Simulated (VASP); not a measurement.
# MgCu4Sn (F-43m) in VASP: notebook

MgCu4Sn is run at these levels: r2SCAN; tasks: single point.

Everything below comes from runs of VASP 6.6.1. Logs are shortened: lines on timing, memory, paths and dates and some standing lists are left out, and cuts for length are marked.

## Step 1: The cell of the first run

Symmetry: F-43m, No. 216, cubic system. Conventional cell: a = 6.989 Å, b = 6.989 Å, c = 6.989 Å, α = 90.00°, β = 90.00°, γ = 90.00°. Mg (site symmetry -43m) has 12 Cu at 2.90 Å and 4 Sn at 3.03 Å within 3.8 Å. Cu (site symmetry 3m) has 6 Cu at 2.46 to 2.48 Å and 3 Mg at 2.90 Å and 3 Sn at 2.90 Å within 3.3 Å. Within 3.8 Å of Sn (site symmetry -43m) lie 12 Cu at 2.90 Å and 4 Mg at 3.03 Å.

## Step 2: Single point, r2SCAN

Input file POSCAR:

```
MgCu4Sn
1.0
    0.0000000000      3.4947054785      3.4947054785
    3.4947054785      0.0000000000      3.4947054785
    3.4947054785      3.4947054785      0.0000000000
Mg Cu Sn
1 4 1
Direct
    0.7500000000      0.7500000000      0.7500000000
    0.3754749114      0.8735752658      0.3754749114
    0.3754749114      0.3754749114      0.8735752658
    0.3754749114      0.3754749114      0.3754749114
    0.8735752658      0.3754749114      0.3754749114
    0.0000000000      0.0000000000      0.0000000000
```

Input file INCAR.step1:

```
SYSTEM = MgCu4Sn
PREC = Accurate ; ENCUT = 520
ISMEAR = 0 ; SIGMA = 0.1
LREAL = .FALSE. ; LASPH = .TRUE.
NELM = 80 ; NBANDS = 39
GGA = PE ; ALGO = Normal
EDIFF = 1E-4 ; LWAVE = .TRUE.
LCHARG = .FALSE.
```

Input file INCAR.step2:

```
SYSTEM = MgCu4Sn
PREC = Accurate ; ENCUT = 520
EDIFF = 1E-7 ; ISMEAR = 0
SIGMA = 0.1 ; LREAL = .FALSE.
LASPH = .TRUE. ; NELM = 80
ALGO = Normal ; ISIF = 2
LWAVE = .FALSE. ; LCHARG = .FALSE.
METAGGA = R2SCAN ; LMIXTAU = .TRUE.
NBANDS = 39 ; ISTART = 1
```

Input file KPOINTS:

```
Automatic mesh
0
G
  10 10 10
  0 0 0
```

Potentials or basis: VASP PAW PBE potentials, release 64 (Mg, Cu, Sn_d).

Launch:

```bash
$ cat potpaw_PBE.64/Mg/POTCAR potpaw_PBE.64/Cu/POTCAR potpaw_PBE.64/Sn_d/POTCAR > POTCAR
$ cp INCAR.step1 INCAR
$ mpirun -np 1 vasp_std > vasp.out
$ cp INCAR.step2 INCAR
$ mpirun -np 1 vasp_std > vasp.out
```

OUTCAR:

```text
SYSTEM = MgCu4Sn
   PREC = Accurate
   ENCUT = 520
   EDIFF = 1E-7
   ISMEAR = 0
   LREAL = .FALSE.
   LASPH = .TRUE.
   NELM = 80
   ISIF = 2
   METAGGA = R2SCAN
   ISTART = 1

 ion  position               nearest neighbor table
   1  0.750  0.750  0.750-   2 2.90   3 2.90   3 2.90   5 2.90   2 2.90   5 2.90   4 2.90   4 2.90
                             4 2.90   2 2.90   3 2.90   5 2.90   6 3.03   6 3.03   6 3.03   6 3.03
   2  0.375  0.874  0.375-   3 2.46   4 2.46   5 2.46   3 2.48   4 2.48   5 2.48   1 2.90   1 2.90
                             1 2.90   6 2.90   6 2.90   6 2.90
   3  0.375  0.375  0.874-   2 2.46   4 2.46   5 2.46   4 2.48   2 2.48   5 2.48   1 2.90   1 2.90
                             1 2.90   6 2.90   6 2.90   6 2.90
   4  0.375  0.375  0.375-   2 2.46   3 2.46   5 2.46   3 2.48   2 2.48   5 2.48   1 2.90   1 2.90
                             1 2.90   6 2.90   6 2.90   6 2.90
   5  0.874  0.375  0.375-   2 2.46   3 2.46   4 2.46   4 2.48   3 2.48   2 2.48   1 2.90   1 2.90
                             1 2.90   6 2.90   6 2.90   6 2.90
   6  0.000  0.000  0.000-   2 2.90   3 2.90   5 2.90   4 2.90   4 2.90   4 2.90   3 2.90   2 2.90
                             5 2.90   2 2.90   3 2.90   5 2.90   1 3.03   1 3.03   1 3.03   1 3.03

  LATTYP: Found a face centered cubic cell.
 ALAT       =     6.9894109570

  Lattice vectors:

 A1 = (   0.0000000000,   3.4947054785,   3.4947054785)
 A2 = (   3.4947054785,   0.0000000000,   3.4947054785)
 A3 = (   3.4947054785,   3.4947054785,   0.0000000000)

Analysis of symmetry for initial positions (statically):
=====================================================================
 Subroutine PRICEL returns:
 Original cell was already a primitive cell.

 Routine SETGRP: Setting up the symmetry group for a
 face centered cubic supercell.

 Subroutine GETGRP returns: Found 24 space group operations
 (whereof 24 operations were pure point group operations)
 out of a pool of 48 trial point group operations.

The static configuration has the point symmetry T_d .

Analysis of symmetry for dynamics (positions and initial velocities):
=====================================================================
 Subroutine PRICEL returns:
 Original cell was already a primitive cell.

 Routine SETGRP: Setting up the symmetry group for a
 face centered cubic supercell.

 Subroutine GETGRP returns: Found 24 space group operations
 (whereof 24 operations were pure point group operations)
 out of a pool of 48 trial point group operations.

The dynamic configuration has the point symmetry T_d .

 Subroutine INISYM returns: Found 24 space group operations
 (whereof 24 operations are pure point group operations),
 and found     1 'primitive' translations

----------------------------------------------------------------------------------------

                                     Primitive cell

  volume of cell :      85.3614

  direct lattice vectors                    reciprocal lattice vectors
     0.000000000  3.494705478  3.494705478    -0.143073573  0.143073573  0.143073573
     3.494705478  0.000000000  3.494705478     0.143073573 -0.143073573  0.143073573
     3.494705478  3.494705478  0.000000000     0.143073573  0.143073573 -0.143073573

  length of vectors
     4.942259884  4.942259884  4.942259884     0.247810698  0.247810698  0.247810698

  position of ions in fractional coordinates (direct lattice)
     0.750000000  0.750000000  0.750000000
     0.375474911  0.873575266  0.375474911
     0.375474911  0.375474911  0.873575266
     0.375474911  0.375474911  0.375474911
     0.873575266  0.375474911  0.375474911
     0.000000000  0.000000000  0.000000000

  ion indices of the primitive-cell ions
   primitive index   ion index
                 1           1
                 2           2
                 3           3
                 4           4
                 5           5
                 6           6

----------------------------------------------------------------------------------------

 KPOINTS: Automatic mesh

Automatic generation of k-mesh.
 Grid dimensions read from file:
 generate k-points for:   10   10   10

 Generating k-lattice:

  Cartesian coordinates                     Fractional coordinates (reciprocal lattice)
    -0.014307357  0.014307357  0.014307357     0.100000000  0.000000000  0.000000000
     0.014307357 -0.014307357  0.014307357     0.000000000  0.100000000  0.000000000
     0.014307357  0.014307357 -0.014307357     0.000000000  0.000000000  0.100000000

  Length of vectors
     0.024781070  0.024781070  0.024781070

  Shift w.r.t. Gamma in fractional coordinates (k-lattice)
     0.000000000  0.000000000  0.000000000

 Subroutine IBZKPT returns following result:
 ===========================================

 Found     47 irreducible k-points:

 Following reciprocal coordinates:
            Coordinates               Weight
  0.000000  0.000000  0.000000      1.000000
  0.100000  0.000000  0.000000      8.000000
  0.200000  0.000000  0.000000      8.000000
  0.300000  0.000000  0.000000      8.000000
  0.400000  0.000000  0.000000      8.000000
  0.500000  0.000000  0.000000      4.000000
[... 16 lines left out ...]
  0.300000  0.300000  0.000000      6.000000
  0.400000  0.300000  0.000000     24.000000
 [... further k-points ...]
   k-points           NKPTS =     47   k-points in BZ     NKDIM =     47   number of bands    NBANDS=     39
   number of dos      NEDOS =    301   number of ions     NIONS =      6
   total plane-waves  NPLWV =  64000
   dimension x,y,z NGX =    40 NGY =   40 NGZ =   40
   dimension x,y,z NGXF=    80 NGYF=   80 NGZF=   80
   ions per type =               1   4   1
   NGX,Y,Z   is equivalent  to a cutoff of  13.46, 13.46, 13.46 a.u.
   NGXF,Y,Z  is equivalent  to a cutoff of  26.91, 26.91, 26.91 a.u.
 SYSTEM =  MgCu4Sn
   PREC   = accura    normal or accurate (medium, high low for compatibility)
   ISTART =      1    job   : 0-new  1-cont  2-samecut
   ICHARG =      0    charge: 1-file 2-atom 10-const
   ISPIN  =      1    spin polarized calculation?
   LNONCOLLINEAR =      F non collinear calculations
   LSORBIT =      F    spin-orbit coupling
   LASPH  =      T    aspherical Exc in radial PAW
   ENCUT  =  520.0 eV  38.22 Ry    6.18 a.u.   9.19  9.19  9.19*2*pi/ulx,y,z
   NELM   =     80;   NELMIN=  2; NELMDL=  0     # of ELM steps
   EDIFF  = 0.1E-06   stopping-criterion for ELM
   LREAL  =      F    real-space projection
   EDIFFG = 0.1E-05   stopping-criterion for IOM
   NSW    =      0    number of steps for IOM
   IBRION =     -1    ionic relax: 0-MD 1-quasi-New 2-CG
   NFREE  =      0    steps in history (QN), initial steepest desc. (CG)
   ISIF   =      2    stress and relaxation
   ISYM   =      2    0-nonsym 1-usesym 2-fastsym
   POTIM  = 0.5000    time-step for ionic-motion
   TEBEG  =    0.0;   TEEND  =   0.0 temperature during run
   PSTRESS=    0.0 pullay stress
   NELECT =      60.0000    total number of electrons
   NUPDOWN=      -1.0000    fix difference up-down
   EMIN   =  10.00;   EMAX   =-10.00  energy-range for DOS
   EFERMI =   0.00;   METHOD = LEGACY
   ISMEAR =     0;   SIGMA  =   0.10  broadening in eV -4-tet -1-fermi 0-gaus
   EFERMI_NEDOS =   21; number of points for ismear=-14 and -15
   IALGO  =     38    algorithm
   IMIX   =      4    mixing-type and parameters
     AMIX     =   0.40;   BMIX     =  1.00
     AMIX_MAG =   1.60;   BMIX_MAG =  1.00
  volume/ion in A,a.u.               =      14.23        96.01
  Fermi-wavevector in a.u.,A,eV,Ry     =   1.455586  2.750660 28.827097  2.118732
  Thomas-Fermi vector in A             =   2.572604
   LORBIT       =      0    0 simple, 1 ext, 2 COOP (PROOUT), +10 PAW based schemes
   METAGGA = R2SCAN    functional components
   LHFCALC =     F    Hartree Fock is set to
   AEXX    =    0.0000 exact exchange contribution
   IVDW    =     0    specifies the selected vdW correction
   LEPSILON=     F    determine dielectric tensor
   LRPA    =     F    only Hartree local field effects (RPA)
 non-spin polarized calculation
 Gauss-broadening in eV      SIGMA  =   0.10
  energy-cutoff  :      520.00
  volume of cell :       85.36
 maximum number of plane-waves:      2332
 NGX is ok and might be reduce to    40
   NGX = 19   NGY = 19   NGZ = 19

 number of electron      59.9999956 magnetization

 Free energy of the ion-electron system (eV)
  ---------------------------------------------------
  ext. energy  EPLUGINS =         0.00000000
  ---------------------------------------------------
  free energy    TOTEN  =       -72.92679534 eV

  energy without entropy =      -72.92336054  energy(sigma->0) =      -72.92507794

 E-fermi :   7.7139     XC(G=0): -12.7981

 val. band max:        7.6618609730   @ k =  -0.2000   0.3000   0.1000
 cond. band min:       7.7471664470   @ k =  -0.4000   0.5000   0.1000
 fundamental gap:      0.0853054740
 Fermi energy:         7.7139137371

 k-point     1 :       0.0000    0.0000    0.0000
  band No.  band energies     occupation
      1     -14.3363      2.00000
      2     -14.3363      2.00000
      3     -14.3363      2.00000
      4     -14.3281      2.00000
      5     -14.3281      2.00000
      6      -3.2025      2.00000
[... 31 lines left out ...]
     38      13.4237      0.00000
     39      13.4237      0.00000

 k-point     2 :       0.1000    0.0000    0.0000
  band No.  band energies     occupation
      1     -14.3363      2.00000
      2     -14.3361      2.00000
      3     -14.3360      2.00000
      4     -14.3282      2.00000
      5     -14.3282      2.00000
      6      -3.1092      2.00000
[... 913 lines left out ...]
     38      14.5550      0.00000
     39      15.2319      0.00000

 k-point    24 :       0.4000    0.3000    0.0000
  band No.  band energies     occupation
      1     -14.3380      2.00000
      2     -14.3324      2.00000
      3     -14.3322      2.00000
      4     -14.3311      2.00000
      5     -14.3268      2.00000
      6      -1.7510      2.00000
[... 31 lines left out ...]
     38      15.5565      0.00000
     39      16.2075      0.00000

 [... further k-points ...]

------------------------ aborting loop because EDIFF is reached ----------------------------------------

  FORCE on cell =-STRESS in cart. coord.  units (eV):
  Direction    XX          YY          ZZ          XY          YZ          ZX
  --------------------------------------------------------------------------------------
  -------------------------------------------------------------------------------------
  Total        0.1093700      0.1093700      0.1093700      0.0000000      0.0000000      0.0000000
  in kB        2.0528026      2.0528026      2.0528026      0.0000000      0.0000000      0.0000000
  external PRESSURE =       2.0528026 kB  Pullay stress =       0.0000000 kB

 VOLUME and BASIS-vectors are now :
 -----------------------------------------------------------------------------
  energy-cutoff  :      520.00
  volume of cell :       85.36
      direct lattice vectors                 reciprocal lattice vectors
     0.000000000  3.494705478  3.494705478    -0.143073573  0.143073573  0.143073573
     3.494705478  0.000000000  3.494705478     0.143073573 -0.143073573  0.143073573
     3.494705478  3.494705478  0.000000000     0.143073573  0.143073573 -0.143073573

 POSITION                                       TOTAL-FORCE (eV/Angst)
 -----------------------------------------------------------------------------------
      5.24206      5.24206      5.24206        -0.000000     -0.000000     -0.000000
      4.36506      2.62435      4.36506        -0.003796      0.003796     -0.003796
      4.36506      4.36506      2.62435        -0.003796     -0.003796      0.003796
      2.62435      2.62435      2.62435         0.003796      0.003796      0.003796
      2.62435      4.36506      4.36506         0.003796     -0.003796     -0.003796
      0.00000      0.00000      0.00000        -0.000000     -0.000000     -0.000000
 -----------------------------------------------------------------------------------
    total drift:                               -0.000016     -0.000016     -0.000016

  FREE ENERGIE OF THE ION-ELECTRON SYSTEM (eV)
  ---------------------------------------------------
  free  energy   TOTEN  =       -72.9267953356 eV

  energy  without entropy=      -72.9233605424  energy(sigma->0) =      -72.92507794
```

It took 9.3 min on 1 thread of AMD EPYC 9R45 (Zen 5), shared host; peak memory 0.32 GiB.

Results:

- Free energy: -72.9268 eV
- Pressure: 0.2 GPa
- Largest force: 0.007 eV/Å
- Band gap on the k mesh: zero (bands 30 and 31 overlap by 1.17 eV)

Forces in eV/Å, atoms in the order of the input:
```
Mg   0.000  0.000  0.000
Cu  -0.004  0.004 -0.004
Cu  -0.004 -0.004  0.004
Cu   0.004  0.004  0.004
Cu   0.004 -0.004 -0.004
Sn   0.000  0.000  0.000
```

Levels at points of the mesh, in eV from the Fermi level:
```tsv
k point	band 27	band 28	band 29	band 30	band 31	band 32	band 33	band 34
(0.00, 0.00, 0.00)	-1.22	-1.00	-1.00	-1.00	1.04	2.16	2.16	2.16
(0.50, 0.00, 0.00)	-1.60	-0.87	-0.87	-0.81	1.02	1.45	1.45	5.72
(0.50, 0.50, 0.00)	-2.36	-2.00	-1.02	-1.02	-0.79	6.48	6.48	6.51
```

Caveat: the PAW data sets were made with another functional, which shifts forces and pressure a little; spin-orbit coupling is left out, which moves the levels of the heavy elements.

## Step 3: Single point, r2SCAN (14.65 Å³/atom)

This run uses another cell than the first one, of 14.65 Å³/atom.

Edit POSCAR of step 2 so:

```diff
@@ -2,5 +2,5 @@
 1.0
-    0.0000000000      3.4947054785      3.4947054785
-    3.4947054785      0.0000000000      3.4947054785
-    3.4947054785      3.4947054785      0.0000000000
+    0.0000000000      3.5293087733      3.5293087733
+    3.5293087733      0.0000000000      3.5293087733
+    3.5293087733      3.5293087733      0.0000000000
 Mg Cu Sn
```

Input file INCAR.step1:

```
SYSTEM = MgCu4Sn
ALGO = Normal ; EDIFF = 1E-4
ENCUT = 520 ; GGA = PE
ISMEAR = 0 ; LASPH = .TRUE.
LCHARG = .FALSE. ; LREAL = .FALSE.
LWAVE = .TRUE. ; NBANDS = 39
NELM = 60 ; PREC = Accurate
SIGMA = 0.1
```

Input file INCAR.step2:

```
SYSTEM = MgCu4Sn
ALGO = Normal ; EDIFF = 1E-7
ENCUT = 520 ; ISIF = 2
ISMEAR = 0 ; ISTART = 1
LASPH = .TRUE. ; LCHARG = .FALSE.
LMIXTAU = .TRUE. ; LREAL = .FALSE.
LWAVE = .FALSE. ; METAGGA = R2SCAN
NBANDS = 39 ; NELM = 60
PREC = Accurate ; SIGMA = 0.1
```

Input file KPOINTS:

```
k-points
0
G
  10 10 10
  0 0 0
```

Potentials or basis: VASP PAW PBE potentials, release 64 (Mg, Cu, Sn_d).

Launch:

```bash
$ cat potpaw_PBE.64/Mg/POTCAR potpaw_PBE.64/Cu/POTCAR potpaw_PBE.64/Sn_d/POTCAR > POTCAR
$ cp INCAR.step1 INCAR
$ mpirun -np 1 vasp_std > vasp.out
$ cp INCAR.step2 INCAR
$ mpirun -np 1 vasp_std > vasp.out
```

Run time: 9.2 min. Hardware: 1 thread of AMD EPYC 9R45 (Zen 5), shared host; peak memory 0.32 GiB.

It converged, with:

```
Free energy            : -72.9055 eV
Pressure               : -3.0 GPa
Largest force          : 0.015 eV/Å
Band gap on the k mesh : zero (bands 30 and 31 overlap by 1.15 eV)
```

Forces in eV/Å, atoms in the order of the input:
```
Mg   0.000  0.000  0.000
Cu  -0.009  0.009 -0.009
Cu  -0.009 -0.009  0.009
Cu   0.009  0.009  0.009
Cu   0.009 -0.009 -0.009
Sn   0.000  0.000  0.000
```

Levels at points of the mesh, in eV from the Fermi level:
```tsv
k point	band 28	band 29	band 30	band 31	band 32	band 33
(0.00, 0.00, 0.00)	-0.94	-0.94	-0.94	0.97	2.11	2.11
(0.50, 0.00, 0.00)	-0.84	-0.84	-0.81	0.94	1.41	1.41
(0.50, 0.50, 0.00)	-1.98	-1.01	-1.01	-0.78	6.32	6.33
```

Caveat: the PAW data sets were made with another functional, which shifts forces and pressure a little; spin-orbit coupling is left out, which moves the levels of the heavy elements.

## Step 4: Single point, r2SCAN (15.08 Å³/atom)

This run uses another cell than the first one, of 15.08 Å³/atom.

Edit POSCAR of step 3 so:

```diff
@@ -2,5 +2,5 @@
 1.0
-    0.0000000000      3.5293087733      3.5293087733
-    3.5293087733      0.0000000000      3.5293087733
-    3.5293087733      3.5293087733      0.0000000000
+    0.0000000000      3.5632465165      3.5632465165
+    3.5632465165      0.0000000000      3.5632465165
+    3.5632465165      3.5632465165      0.0000000000
 Mg Cu Sn
```

Input file INCAR.step1:

```
PREC     = Accurate       # precision mode
ENCUT    = 520            # plane-wave cutoff, eV
ISMEAR   = 0              # smearing method
SIGMA    = 0.1            # smearing width, eV
LREAL    = F              # projectors in reciprocal space
LASPH    = T              # aspherical terms in the spheres
NELM     = 100            # most SCF steps
NBANDS   = 39             # bands
GGA      = PE             # functional
ALGO     = Normal         # electronic algorithm
EDIFF    = 1E-4           # SCF threshold, eV
LWAVE    = T              # write WAVECAR
LCHARG   = F              # write CHGCAR
```

Input file INCAR.step2:

```
PREC     = Accurate       # precision mode
ENCUT    = 520            # plane-wave cutoff, eV
EDIFF    = 1E-6           # SCF threshold, eV
ISMEAR   = 0              # smearing method
SIGMA    = 0.1            # smearing width, eV
LREAL    = F              # projectors in reciprocal space
LASPH    = T              # aspherical terms in the spheres
NELM     = 100            # most SCF steps
ALGO     = Normal         # electronic algorithm
ISIF     = 2              # what is computed and relaxed
LWAVE    = F              # write WAVECAR
LCHARG   = F              # write CHGCAR
METAGGA  = R2SCAN         # meta-GGA
LMIXTAU  = T            
NBANDS   = 39             # bands
ISTART   = 1
```

Input file KPOINTS:

```
Automatic mesh
0
Gamma
  10 10 10
```

Launch:

```bash
$ cat potpaw_PBE.64/Mg/POTCAR potpaw_PBE.64/Cu/POTCAR potpaw_PBE.64/Sn_d/POTCAR > POTCAR
$ cp INCAR.step1 INCAR
$ mpirun -np 1 vasp_std > vasp.out
$ cp INCAR.step2 INCAR
$ mpirun -np 1 vasp_std > vasp.out
```

Wall time 7.9 min (1 thread of AMD EPYC 9R45 (Zen 5), shared host); peak memory 0.32 GiB.

The run converged. Its results:

- Free energy: -72.8373 eV
- Pressure: -5.7 GPa
- Largest force: 0.023 eV/Å
- Band gap on the k mesh: zero (bands 30 and 31 overlap by 1.14 eV)

Forces on the atoms (eV/Å):
```
Mg   0.000  0.000  0.000
Cu  -0.013  0.013 -0.013
Cu  -0.013 -0.013  0.013
Cu   0.013  0.013  0.013
Cu   0.013 -0.013 -0.013
Sn   0.000  0.000  0.000
```

Levels at points of the mesh, in eV from the Fermi level:
```csv
k point,band 26,band 27,band 28,band 29,band 30,band 31,band 32,band 33,band 34,band 35
"(0.00, 0.00, 0.00)",-1.56,-1.28,-0.88,-0.88,-0.88,0.90,2.05,2.05,2.05,2.96
"(0.50, 0.00, 0.00)",-2.24,-1.56,-0.82,-0.82,-0.82,0.86,1.38,1.38,5.58,5.58
"(0.50, 0.50, 0.00)",-2.26,-2.26,-1.96,-1.00,-1.00,-0.77,6.14,6.19,6.19,6.64
```

Caveat: the cell stands under tension; the PAW data sets were made with another functional, which shifts forces and pressure a little; spin-orbit coupling is left out, which moves the levels of the heavy elements.

## Step 5: The runs side by side

```csv
cell,gap on the mesh (eV),pressure (GPa),largest force (eV/Å)
"a = 4.942 Å, angles 60.0°, 6 atoms",none,0.2,0.01
"a = 4.991 Å, angles 60.0°, 6 atoms",none,-3.0,0.02
"a = 5.039 Å, angles 60.0°, 6 atoms",none,-5.7,0.02
```

Alike in all rows: task single point; level r2SCAN; potentials or basis VASP PAW PBE potentials, release 64 (Mg, Cu, Sn_d); no spin polarisation; k mesh 10 × 10 × 10; cutoff (eV) 520; smearing gaussian 0.1 eV.

Caveats: the PAW data sets were made with another functional, which shifts forces and pressure a little; spin-orbit coupling is left out, which moves the levels of the heavy elements; the cell stands under tension (at least some runs).

Total energies depend on the potentials used, so only differences within one code and one set of settings carry meaning.

The gap in the log of VASP goes by the Fermi energy; the results here count the filled bands.